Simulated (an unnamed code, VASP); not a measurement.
# AgI (Iodargyrite): VASP beside the unnamed code, part 2 of 3

Wanted: the spread between two codes on one cell, functional and k mesh. The cell is taken from a series of runs on this material, whose earlier steps may have relaxed, scaled, displaced or heated it; both programs get it as it stands.

VASP 6.6.1 and the unnamed code.

So far: Set-up; the unnamed code: zone-centre phonons, PBE.

**3. VASP: zone-centre phonons, PBE**

Level of this step: PBE; plane waves and PAW (Ag, I) (VASP).

The same cell, functional and mesh now go to VASP, with its own data sets.

Lines of VASP's logs that name or quote its potential files are left out.

INCAR reads:

```
SYSTEM = AgI
PREC = Accurate
ENCUT = 500
EDIFF = 1E-08
NELM = 120
ISMEAR = 0
SIGMA = 0.01
LREAL = .FALSE.
ALGO = Normal
GGA = PE
NBANDS = 24
LASPH = .TRUE.
LORBIT = 11
LWAVE = .FALSE.
LCHARG = .FALSE.
ISIF = 2
IBRION = 8
LEPSILON = .TRUE.
GGA_COMPAT = .FALSE.
EFERMI = MIDGAP
KPAR = 2
```

POSCAR reads:

```
AgI
1.0
    4.6851566737      0.0000000000      0.0000000000
   -2.3425783368      4.0574647002      0.0000000000
    0.0000000000      0.0000000000      7.6631062173
Ag I
2 2
Direct
    0.6666666666      0.3333333332      0.6276225932
    0.3333333332      0.6666666666      0.1276225932
    0.6666666666      0.3333333332      0.0023774068
    0.3333333332      0.6666666666      0.5023774068
```

KPOINTS reads:

```
Automatic mesh
0
Gamma
6 6 4
0 0 0
```

The projector-augmented-wave data sets are Ag and I (PBE family, release 64).

Command:

```sh
> mpirun -np 2 vasp_std
```

What it wrote:

```text
[banner, memory and clock lines left out]
running    2 mpi-ranks, on    1 nodes
 distrk:  each k-point on    1 cores,    2 groups
 distr:  one band on    1 cores,    1 groups

 POSCAR found type information on POSCAR AgI
 POSCAR found :  2 types and       4 ions
 LDA part: xc-table for (Slater+PW92), standard interpolation
 POSCAR, INCAR and KPOINTS ok, starting setup
 FFT: planning ... GRIDC
 FFT: planning ... GRID_SOFT
 FFT: planning ... GRID
 WAVECAR not read
 entering main loop
       N       E                     dE             d eps       ncg     rms          rms(c)
DAV:   1     0.200230944410E+03    0.20023E+03   -0.15341E+04  1008   0.124E+03
DAV:   2     0.103997901829E+00   -0.20013E+03   -0.19237E+03  1176   0.244E+02
DAV:   3    -0.956179082222E+01   -0.96658E+01   -0.96249E+01  1232   0.539E+01
DAV:   4    -0.974261309288E+01   -0.18082E+00   -0.18079E+00  1344   0.730E+00
DAV:   5    -0.974398236963E+01   -0.13693E-02   -0.13690E-02  1248   0.714E-01    0.632E+00
DAV:   6    -0.957669085173E+01    0.16729E+00   -0.59321E-01  1080   0.876E+00    0.470E+00
DAV:   7    -0.958000532743E+01   -0.33145E-02   -0.17303E-01  1128   0.198E+00    0.192E+00
DAV:   8    -0.958002726038E+01   -0.21933E-04   -0.11568E-02  1168   0.105E+00    0.474E-01
DAV:   9    -0.958026040552E+01   -0.23315E-03   -0.27769E-03  1168   0.496E-01    0.103E-01
DAV:  10    -0.958032563985E+01   -0.65234E-04   -0.22902E-04  1192   0.162E-01    0.345E-02
DAV:  11    -0.958039401558E+01   -0.68376E-04   -0.16840E-04  1096   0.871E-02    0.495E-02
DAV:  12    -0.958038599103E+01    0.80245E-05   -0.14795E-05  1272   0.400E-02    0.354E-02
DAV:  13    -0.958038993029E+01   -0.39393E-05   -0.41465E-05  1080   0.271E-02    0.431E-02
DAV:  14    -0.958038634199E+01    0.35883E-05   -0.96979E-06  1224   0.196E-02    0.146E-02
DAV:  15    -0.958038635488E+01   -0.12900E-07   -0.91476E-08  1160   0.209E-03    0.136E-02
DAV:  16    -0.958038641817E+01   -0.63285E-07   -0.13375E-07  1104   0.289E-03    0.761E-03
DAV:  17    -0.958038645161E+01   -0.33438E-07   -0.31378E-07  1072   0.283E-03    0.196E-03
DAV:  18    -0.958038642886E+01    0.22753E-07   -0.23774E-08  1144   0.989E-04    0.103E-03
DAV:  19    -0.958038642057E+01    0.82873E-08   -0.16667E-09   696   0.363E-04
   1 F= -.95803864E+01 E0= -.95803864E+01  d E =0.000000E+00
 Linear response reoptimize wavefunctions to high precision
DAV:   1    -0.958038643178E+01   -0.11211E-07   -0.46266E-10   800   0.146E-04
DAV:   2    -0.958038643194E+01   -0.15825E-09   -0.53499E-11   576   0.506E-05
DAV:   3    -0.958038643186E+01    0.79126E-10   -0.65400E-12   576   0.253E-05
 Linear response G [H, r] |phi>, progress :
  Direction:   1
       N       E                     dE             d eps       ncg     rms
RMM:   1    -0.171318631232E+03   -0.17132E+03   -0.45126E+00  2419   0.817E+01
RMM:   2    -0.152501550560E+03    0.18817E+02   -0.10310E+01  1686   0.173E+01
RMM:   3    -0.152614358670E+03   -0.11281E+00   -0.30265E-01  1686   0.293E+00
RMM:   4    -0.152619966480E+03   -0.56078E-02   -0.65429E-03  1744   0.482E-01
RMM:   5    -0.152620082682E+03   -0.11620E-03   -0.34640E-04  1783   0.992E-02
RMM:   6    -0.152620091063E+03   -0.83813E-05   -0.28566E-05  1858   0.206E-02
RMM:   7    -0.152620092193E+03   -0.11300E-05   -0.56392E-05  1930   0.549E-03
RMM:   8    -0.152620090142E+03    0.20512E-05   -0.68952E-05  1934   0.227E-03
RMM:   9    -0.152620091738E+03   -0.15964E-05   -0.53205E-05  1837   0.165E-03
RMM:  10    -0.152620090741E+03    0.99781E-06    0.47070E-06  1300   0.150E-03
RMM:  11    -0.152620091326E+03   -0.58525E-06   -0.84737E-05  1087   0.148E-03
RMM:  12    -0.152620091021E+03    0.30459E-06    0.43341E-05  1068   0.148E-03
RMM:  13    -0.152620091324E+03   -0.30236E-06   -0.10037E-04  1038   0.148E-03
 Linear response G [H, r] |phi>, progress :
  Direction:   2
       N       E                     dE             d eps       ncg     rms
RMM:   1    -0.179568881279E+03   -0.17957E+03   -0.83725E+01  2378   0.809E+01
RMM:   2    -0.161408145326E+03    0.18161E+02   -0.92996E+00  1683   0.166E+01
RMM:   3    -0.161520858685E+03   -0.11271E+00   -0.27590E-01  1664   0.284E+00
RMM:   4    -0.161526473095E+03   -0.56144E-02   -0.59027E-03  1743   0.456E-01
RMM:   5    -0.161526524072E+03   -0.50977E-04   -0.30766E-04  1795   0.923E-02
RMM:   6    -0.161526532445E+03   -0.83728E-05   -0.65015E-05  1876   0.196E-02
RMM:   7    -0.161526529439E+03    0.30060E-05   -0.21110E-05  1925   0.549E-03
RMM:   8    -0.161526532028E+03   -0.25888E-05   -0.81473E-05  1937   0.254E-03
RMM:   9    -0.161526529782E+03    0.22457E-05   -0.15089E-04  1824   0.197E-03
RMM:  10    -0.161526532397E+03   -0.26149E-05   -0.55825E-05  1270   0.181E-03
RMM:  11    -0.161526529703E+03    0.26935E-05   -0.10917E-04  1090   0.181E-03
RMM:  12    -0.161526532069E+03   -0.23662E-05   -0.75259E-05  1057   0.179E-03
RMM:  13    -0.161526529618E+03    0.24512E-05   -0.11538E-04  1015   0.180E-03
[...]
RMM:  10    -0.181878208565E+01    0.14100E-04   -0.54020E-06  3986   0.155E-03    0.453E-04
RMM:  11    -0.181876832981E+01    0.13756E-04   -0.14573E-06  3786   0.991E-04    0.481E-04
RMM:  12    -0.181877108376E+01   -0.27539E-05   -0.18759E-07  3806   0.199E-04    0.753E-05
RMM:  13    -0.181877117353E+01   -0.89770E-07   -0.46292E-07  3064   0.116E-04    0.604E-05
[...]
RMM:  10    -0.181190937276E+01   -0.56396E-05   -0.58678E-06  1732   0.135E-03    0.387E-04
RMM:  11    -0.181191065084E+01   -0.12781E-05    0.88433E-07  1650   0.935E-04    0.729E-05
RMM:  12    -0.181190909262E+01    0.15582E-05   -0.57196E-07  1384   0.127E-04    0.714E-05
RMM:  13    -0.181190639013E+01    0.27025E-05   -0.77644E-08  1233   0.984E-05    0.292E-05
RMM:  14    -0.181190649924E+01   -0.10911E-06    0.57509E-09   608   0.276E-05    0.118E-05
RMM:  15    -0.181190648576E+01    0.13474E-07    0.99720E-10   471   0.289E-05    0.791E-06
 change of polarisation eV/A/(eV/A) component  3 :    -0.194    -0.173     3.347
 dielectric tensor                  component  3 :    -0.241    -0.215     5.158
 Linear response DOF=           4
 Linear response progress:
  Degree of freedom:   1/  4
       N       E                     dE             d eps       ncg     rms          rms(c)
RMM:   1    -0.307684762242E+00   -0.30768E+00   -0.22463E-01  6096   0.331E+00
RMM:   2    -0.305518996492E+00    0.21658E-02   -0.26051E-03  5508   0.332E-01    0.835E-02
RMM:   3    -0.305523200561E+00   -0.42041E-05   -0.42187E-05  6043   0.440E-02    0.497E-02
RMM:   4    -0.305532138214E+00   -0.89377E-05   -0.11587E-05  6195   0.197E-02    0.298E-03
RMM:   5    -0.305534037706E+00   -0.18995E-05   -0.21926E-07  6290   0.290E-03    0.216E-03
RMM:   6    -0.305533427083E+00    0.61062E-06   -0.28408E-07  6238   0.237E-03    0.496E-04
RMM:   7    -0.305531301542E+00    0.21255E-05   -0.84672E-08  6341   0.580E-04    0.115E-04
RMM:   8    -0.305530973011E+00    0.32853E-06   -0.19331E-07  6428   0.128E-04    0.249E-05
RMM:   9    -0.305531040947E+00   -0.67936E-07   -0.21504E-08  6148   0.603E-05    0.677E-06
RMM:  10    -0.305531062273E+00   -0.21326E-07   -0.41293E-08  6475   0.176E-05    0.255E-06
RMM:  11    -0.305531054101E+00    0.81725E-08   -0.29553E-09  6310   0.746E-06    0.104E-06
 first order change of Fermi-energy  -0.93103E-01
 force on displaced ion       1 direction 1 :  -1.697   0.000   0.000
 Born effective charge ion    1 direction 1 :   1.260   0.000  -0.000
 Linear response progress:
  Degree of freedom:   2/  4
       N       E                     dE             d eps       ncg     rms          rms(c)
RMM:   1    -0.314202751077E+00   -0.31420E+00   -0.22533E-01  1914   0.331E+00
RMM:   2    -0.311803786187E+00    0.23990E-02   -0.26515E-03  1744   0.336E-01    0.875E-02
RMM:   3    -0.311772963195E+00    0.30823E-04   -0.60698E-05  1878   0.482E-02    0.521E-02
RMM:   4    -0.311751539808E+00    0.21423E-04   -0.47034E-05  1953   0.259E-02    0.996E-03
RMM:   5    -0.311747905103E+00    0.36347E-05   -0.86841E-06  1960   0.664E-03    0.306E-03
RMM:   6    -0.311745667443E+00    0.22377E-05   -0.32638E-06  1951   0.320E-03    0.167E-03
RMM:   7    -0.311745374732E+00    0.29271E-06   -0.51474E-07  1923   0.193E-03    0.340E-04
RMM:   8    -0.311745985005E+00   -0.61027E-06   -0.27321E-07  1979   0.477E-04    0.160E-04
RMM:   9    -0.311746825613E+00   -0.84061E-06   -0.43313E-08  1912   0.283E-04    0.354E-05
RMM:  10    -0.311747056863E+00   -0.23125E-06   -0.15023E-08  2003   0.624E-05    0.164E-05
RMM:  11    -0.311747220646E+00   -0.16378E-06    0.90761E-09  1921   0.480E-05    0.621E-06
RMM:  12    -0.311747209580E+00    0.11066E-07    0.10993E-08  2021   0.103E-05    0.358E-06
RMM:  13    -0.311747200395E+00    0.91854E-08   -0.97011E-09  1875   0.720E-06    0.632E-07
 first order change of Fermi-energy  -0.98921E-01
 force on displaced ion       1 direction 3 :   0.000  -0.000  -2.133
 Born effective charge ion    1 direction 3 :   0.000   0.000   1.293
 Linear response progress:
  Degree of freedom:   3/  4
       N       E                     dE             d eps       ncg     rms          rms(c)
RMM:   1    -0.825874092133E-01   -0.82587E-01    0.51325E-02  9337   0.106E+00
RMM:   2    -0.822589364877E-01    0.32847E-03   -0.11999E-03  5651   0.203E-01    0.785E-02
RMM:   3    -0.823404705128E-01   -0.81534E-04   -0.62312E-05  6022   0.477E-02    0.504E-02
RMM:   4    -0.824611611852E-01   -0.12069E-03   -0.19678E-05  6218   0.244E-02    0.103E-02
RMM:   5    -0.824881929898E-01   -0.27032E-04   -0.43223E-07  6315   0.528E-03    0.266E-03
RMM:   6    -0.824916741844E-01   -0.34812E-05   -0.28036E-07  6318   0.236E-03    0.504E-04
RMM:   7    -0.824931004822E-01   -0.14263E-05   -0.14975E-07  6380   0.602E-04    0.141E-04
RMM:   8    -0.824933847514E-01   -0.28427E-06    0.93603E-08  6383   0.231E-04    0.486E-05
RMM:   9    -0.824934044353E-01   -0.19684E-07    0.59461E-08  6339   0.782E-05    0.107E-05
RMM:  10    -0.824934290522E-01   -0.24617E-07   -0.43397E-08  6520   0.194E-05    0.605E-06
RMM:  11    -0.824934673742E-01   -0.38322E-07   -0.67082E-09  6294   0.880E-06    0.254E-06
RMM:  12    -0.824934632966E-01    0.40777E-08    0.40060E-09  5769   0.298E-06    0.157E-06
 first order change of Fermi-energy  -0.80232E-01
 force on displaced ion       3 direction 1 :  -2.103  -0.001   0.000
 Born effective charge ion    3 direction 1 :  -1.284   0.000  -0.000
 Linear response progress:
  Degree of freedom:   4/  4
       N       E                     dE             d eps       ncg     rms          rms(c)
RMM:   1    -0.974466605794E-01   -0.97447E-01    0.55624E-02  2821   0.107E+00
RMM:   2    -0.967268356648E-01    0.71982E-03   -0.13264E-03  1785   0.211E-01    0.938E-02
RMM:   3    -0.967756427573E-01   -0.48807E-04   -0.10588E-04  1869   0.585E-02    0.633E-02
RMM:   4    -0.968331490103E-01   -0.57506E-04   -0.28296E-05  1923   0.256E-02    0.122E-02
RMM:   5    -0.968378517887E-01   -0.47028E-05   -0.99173E-07  1970   0.539E-03    0.326E-03
RMM:   6    -0.968348539543E-01    0.29978E-05    0.37729E-08  1979   0.209E-03    0.914E-04
RMM:   7    -0.968345776637E-01    0.27629E-06    0.36154E-08  1992   0.610E-04    0.417E-04
RMM:   8    -0.968348258388E-01   -0.24818E-06   -0.12881E-07  1963   0.341E-04    0.654E-05
RMM:   9    -0.968347717418E-01    0.54097E-07   -0.56869E-08  1984   0.130E-04    0.347E-05
RMM:  10    -0.968347250556E-01    0.46686E-07    0.42211E-08  1969   0.339E-05    0.104E-05
RMM:  11    -0.968347617637E-01   -0.36708E-07   -0.34758E-08  1985   0.195E-05    0.269E-06
RMM:  12    -0.968347620606E-01   -0.29688E-09   -0.31689E-09  1955   0.450E-06    0.149E-06
 first order change of Fermi-energy   0.98857E-01
 force on displaced ion       3 direction 3 :   0.000  -0.000  -3.309
 Born effective charge ion    3 direction 3 :   0.000  -0.000  -1.300
 Born effective charges drift removed
 Linear response finished
```

Hardware: 2 MPI ranks of AMD EPYC 9R14 (Zen 4), shared host.

(Part 2 of 3 ends here.)

[Lines on the potential files, build, host, timing and source positions are cut from VASP's logs without a mark.]

[Logs are printed without paths, hosts, clocks, repeated set-up lines and the standing remarks that a program may print on its own settings, such as how far it seeks lower states.]

[Hosts, paths, dates, database ids (printed as entryN), source tags and the programs' standing remarks are cut or masked in the printed files.]

[VASP runs that did not converge can be left out without a line of their own.]
